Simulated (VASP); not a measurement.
# ScPt (Pm-3m) in VASP: notebook, part 2 of 2

VASP 6.6.1.

**5. Single point, PBEsol (volume scaled by 0.65)**

Contents of INCAR:

```
SYSTEM = ScPt
PREC = Accurate
ENCUT = 520
EDIFF = 1E-6
ISMEAR = -1
SIGMA = 0.05
LREAL = .False.
LASPH = .True.
NELM = 100
ALGO = Normal
ISIF = 2
LWAVE = .False.
LCHARG = .True.
GGA = PS
LELF = .True.
LVHAR = .True.
NBANDS = 18
```

Contents of KPOINTS:

```
regular mesh
0
Gamma
  11 11 11
  0 0 0
```

Contents of POSCAR:

```
ScPt
1.0
    2.8494353691      0.0000000000      0.0000000000
    0.0000000000      2.8494353691      0.0000000000
    0.0000000000      0.0000000000      2.8494353691
Sc Pt
1 1
Direct
    0.5000000000      0.5000000000      0.5000000000
    0.0000000000      0.0000000000      0.0000000000
```

Potentials or basis: VASP PAW PBE potentials, release 64 (Sc_sv, Pt).

Command:

```
$ cat potpaw_PBE.64/Sc_sv/POTCAR potpaw_PBE.64/Pt/POTCAR > POTCAR
$ mpirun -np 1 vasp_std > vasp.out
```

OUTCAR:

```text
SYSTEM = ScPt
   PREC = Accurate
   ENCUT = 520
   EDIFF = 1E-6
   ISMEAR = -1
   LREAL = .False.
   LASPH = .True.
   NELM = 100
   ISIF = 2
   GGA = PS

 ion  position               nearest neighbor table
   1  0.500  0.500  0.500-   2 2.47   2 2.47   2 2.47   2 2.47   2 2.47   2 2.47   2 2.47   2 2.47

   2  0.000  0.000  0.000-   1 2.47   1 2.47   1 2.47   1 2.47   1 2.47   1 2.47   1 2.47   1 2.47

  LATTYP: Found a simple cubic cell.
 ALAT       =     2.8494353691

  Lattice vectors:

 A1 = (   2.8494353691,   0.0000000000,   0.0000000000)
 A2 = (   0.0000000000,   2.8494353691,   0.0000000000)
 A3 = (   0.0000000000,   0.0000000000,   2.8494353691)

Analysis of symmetry for initial positions (statically):
=====================================================================
 Subroutine PRICEL returns:
 Original cell was already a primitive cell.

 Routine SETGRP: Setting up the symmetry group for a
 simple cubic supercell.

 Subroutine GETGRP returns: Found 48 space group operations
 (whereof 48 operations were pure point group operations)
 out of a pool of 48 trial point group operations.

The static configuration has the point symmetry O_h .

Analysis of symmetry for dynamics (positions and initial velocities):
=====================================================================
 Subroutine PRICEL returns:
 Original cell was already a primitive cell.

 Routine SETGRP: Setting up the symmetry group for a
 simple cubic supercell.

 Subroutine GETGRP returns: Found 48 space group operations
 (whereof 48 operations were pure point group operations)
 out of a pool of 48 trial point group operations.

The dynamic configuration has the point symmetry O_h .

 Subroutine INISYM returns: Found 48 space group operations
 (whereof 48 operations are pure point group operations),
[... 110 lines left out ...]
   EFERMI =   0.00;   METHOD = LEGACY
   ISMEAR =    -1;   SIGMA  =   0.05  broadening in eV -4-tet -1-fermi 0-gaus
   EFERMI_NEDOS =   21; number of points for ismear=-14 and -15
   IALGO  =     38    algorithm
   IMIX   =      4    mixing-type and parameters
     AMIX     =   0.40;   BMIX     =  1.00
     AMIX_MAG =   1.60;   BMIX_MAG =  1.00
  volume/ion in A,a.u.               =      11.57        78.06
  Fermi-wavevector in a.u.,A,eV,Ry     =   1.585097  2.995399 34.185071  2.512532
  Thomas-Fermi vector in A             =   2.684614
   LORBIT       =      0    0 simple, 1 ext, 2 COOP (PROOUT), +10 PAW based schemes
   GGA     = PS    functional components
   LHFCALC =     F    Hartree Fock is set to
   AEXX    =    0.0000 exact exchange contribution
   IVDW    =     0    specifies the selected vdW correction
   LEPSILON=     F    determine dielectric tensor
   LRPA    =     F    only Hartree local field effects (RPA)
 non-spin polarized calculation
  energy-cutoff  :      520.00
  volume of cell :       23.14
 maximum number of plane-waves:       639
 NGX is ok and might be reduce to    24
   NGX = 11   NGY = 11   NGZ = 11

 number of electron      21.0000003 magnetization

 Free energy of the ion-electron system (eV)
  ---------------------------------------------------
  ext. energy  EPLUGINS =         0.00000000
  ---------------------------------------------------
  free energy    TOTEN  =       -12.29464701 eV

  energy without entropy =      -12.28761837  energy(sigma->0) =      -12.29113269

 E-fermi :  13.8887     XC(G=0): -14.4492

 val. band max:       13.8226451664   @ k =   0.2727   0.0000   0.0000
 cond. band min:      13.9143232741   @ k =   0.4545   0.0000   0.0000
 fundamental gap:      0.0916781077
 Fermi energy:        13.8887363575

 k-point     1 :       0.0000    0.0000    0.0000
  band No.  band energies     occupation
      1     -34.9486      2.00000
      2     -13.4425      2.00000
      3     -13.4425      2.00000
      4     -13.4425      2.00000
      5       3.4734      2.00000
      6       4.8721      2.00000
[... 481 lines left out ...]
      5       5.5777      2.00000
      6       5.8866      2.00000
[... 10 lines left out ...]
     17      27.9802      0.00000
     18      28.8529      0.00000

 [... further k-points ...]

------------------------ aborting loop because EDIFF is reached ----------------------------------------

  FORCE on cell =-STRESS in cart. coord.  units (eV):
  Direction    XX          YY          ZZ          XY          YZ          ZX
  --------------------------------------------------------------------------------------
  -------------------------------------------------------------------------------------
  Total       21.1007681     21.1007681     21.1007681     -0.0000000     -0.0000000      0.0000000
  in kB     1461.2765504   1461.2765504   1461.2765504     -0.0000000     -0.0000000      0.0000000
  external PRESSURE =    1461.2765504 kB  Pullay stress =       0.0000000 kB

 VOLUME and BASIS-vectors are now :
 -----------------------------------------------------------------------------
  energy-cutoff  :      520.00
  volume of cell :       23.14
      direct lattice vectors                 reciprocal lattice vectors
     2.849435369  0.000000000  0.000000000     0.350946721  0.000000000  0.000000000
     0.000000000  2.849435369  0.000000000     0.000000000  0.350946721  0.000000000
     0.000000000  0.000000000  2.849435369     0.000000000  0.000000000  0.350946721

 POSITION                                       TOTAL-FORCE (eV/Angst)
 -----------------------------------------------------------------------------------
      1.42472      1.42472      1.42472         0.000000      0.000000      0.000000
      0.00000      0.00000      0.00000         0.000000      0.000000      0.000000
 -----------------------------------------------------------------------------------
    total drift:                                0.000000      0.000000     -0.000000

  FREE ENERGIE OF THE ION-ELECTRON SYSTEM (eV)
  ---------------------------------------------------
  free  energy   TOTEN  =       -12.2946470069 eV

  energy  without entropy=      -12.2876183688  energy(sigma->0) =      -12.29113269
```

stdout:

```text
POSCAR found type information on POSCAR ScPt
 POSCAR found :  2 types and       2 ions
 scaLAPACK will be used
 -----------------------------------------------------------------------------
|                                                                             |
|                                                                             |
|     You enforced a specific xc type in the INCAR file but a different       |
|     I HOPE YOU KNOW WHAT YOU ARE DOING!                                     |
|                                                                             |
 -----------------------------------------------------------------------------

 LDA part: xc-table for (Slater+PW92), standard interpolation
 POSCAR, INCAR and KPOINTS ok, starting setup
 FFT: planning ... GRIDC
 FFT: planning ... GRID_SOFT
 FFT: planning ... GRID
 WAVECAR not read
 entering main loop
```

Wall time 11 s (1 thread of Intel Xeon Platinum 8488C (Sapphire Rapids), shared host); peak memory 0.15 GiB.

Results:

| Quantity | Value |
| --- | --- |
| Free energy | -12.2946 eV |
| Pressure | 146.1 GPa |

Caveat: the PAW data sets were made with another functional, which shifts forces and pressure a little; spin-orbit coupling is left out, which moves the levels of the heavy elements.

**6. Single point, PBEsol (volume scaled by 0.7)**

Contents of INCAR:

```
PREC     = Accurate       # precision mode
ENCUT    = 520            # plane-wave cutoff, eV
EDIFF    = 1E-7           # SCF threshold, eV
ISMEAR   = -1             # smearing method
SIGMA    = 0.05           # smearing width, eV
LREAL    = F              # projectors in reciprocal space
LASPH    = T              # aspherical terms in the spheres
NELM     = 60             # most SCF steps
ALGO     = Normal         # electronic algorithm
ISIF     = 2              # what is computed and relaxed
LWAVE    = F              # write WAVECAR
LCHARG   = F              # write CHGCAR
GGA      = PS             # functional
NBANDS   = 18             # bands
```

Contents of KPOINTS:

```
regular mesh
0
Gamma
  11 11 11
```

Contents of POSCAR:

```
ScPt
1.0
    2.9207005910      0.0000000000      0.0000000000
    0.0000000000      2.9207005910      0.0000000000
    0.0000000000      0.0000000000      2.9207005910
Sc Pt
1 1
Direct
    0.5000000000      0.5000000000      0.5000000000
    0.0000000000      0.0000000000      0.0000000000
```

Potentials or basis: VASP PAW PBE potentials, release 64 (Sc_sv, Pt).

Command:

```
$ cat potpaw_PBE.64/Sc_sv/POTCAR potpaw_PBE.64/Pt/POTCAR > POTCAR
$ mpirun -np 1 vasp_std > vasp.out
```

Run time: 11 s. Hardware: 1 thread of Intel Xeon Platinum 8488C (Sapphire Rapids), shared host; peak memory 0.16 GiB.

It converged, with:

```
Free energy : -13.6624 eV
Pressure    : 102.1 GPa
```

Levels at points of the mesh, in eV from the Fermi level:
```
           k point  band 6  band 7  band 8  band 9  band 10  band 11  band 12  band 13  band 14  band 15
(0.00, 0.00, 0.00)   -8.19   -8.19   -4.06   -4.06    -4.06     1.86     1.86     5.04     5.04     5.04
```

Caveat: the PAW data sets were made with another functional, which shifts forces and pressure a little; spin-orbit coupling is left out, which moves the levels of the heavy elements.
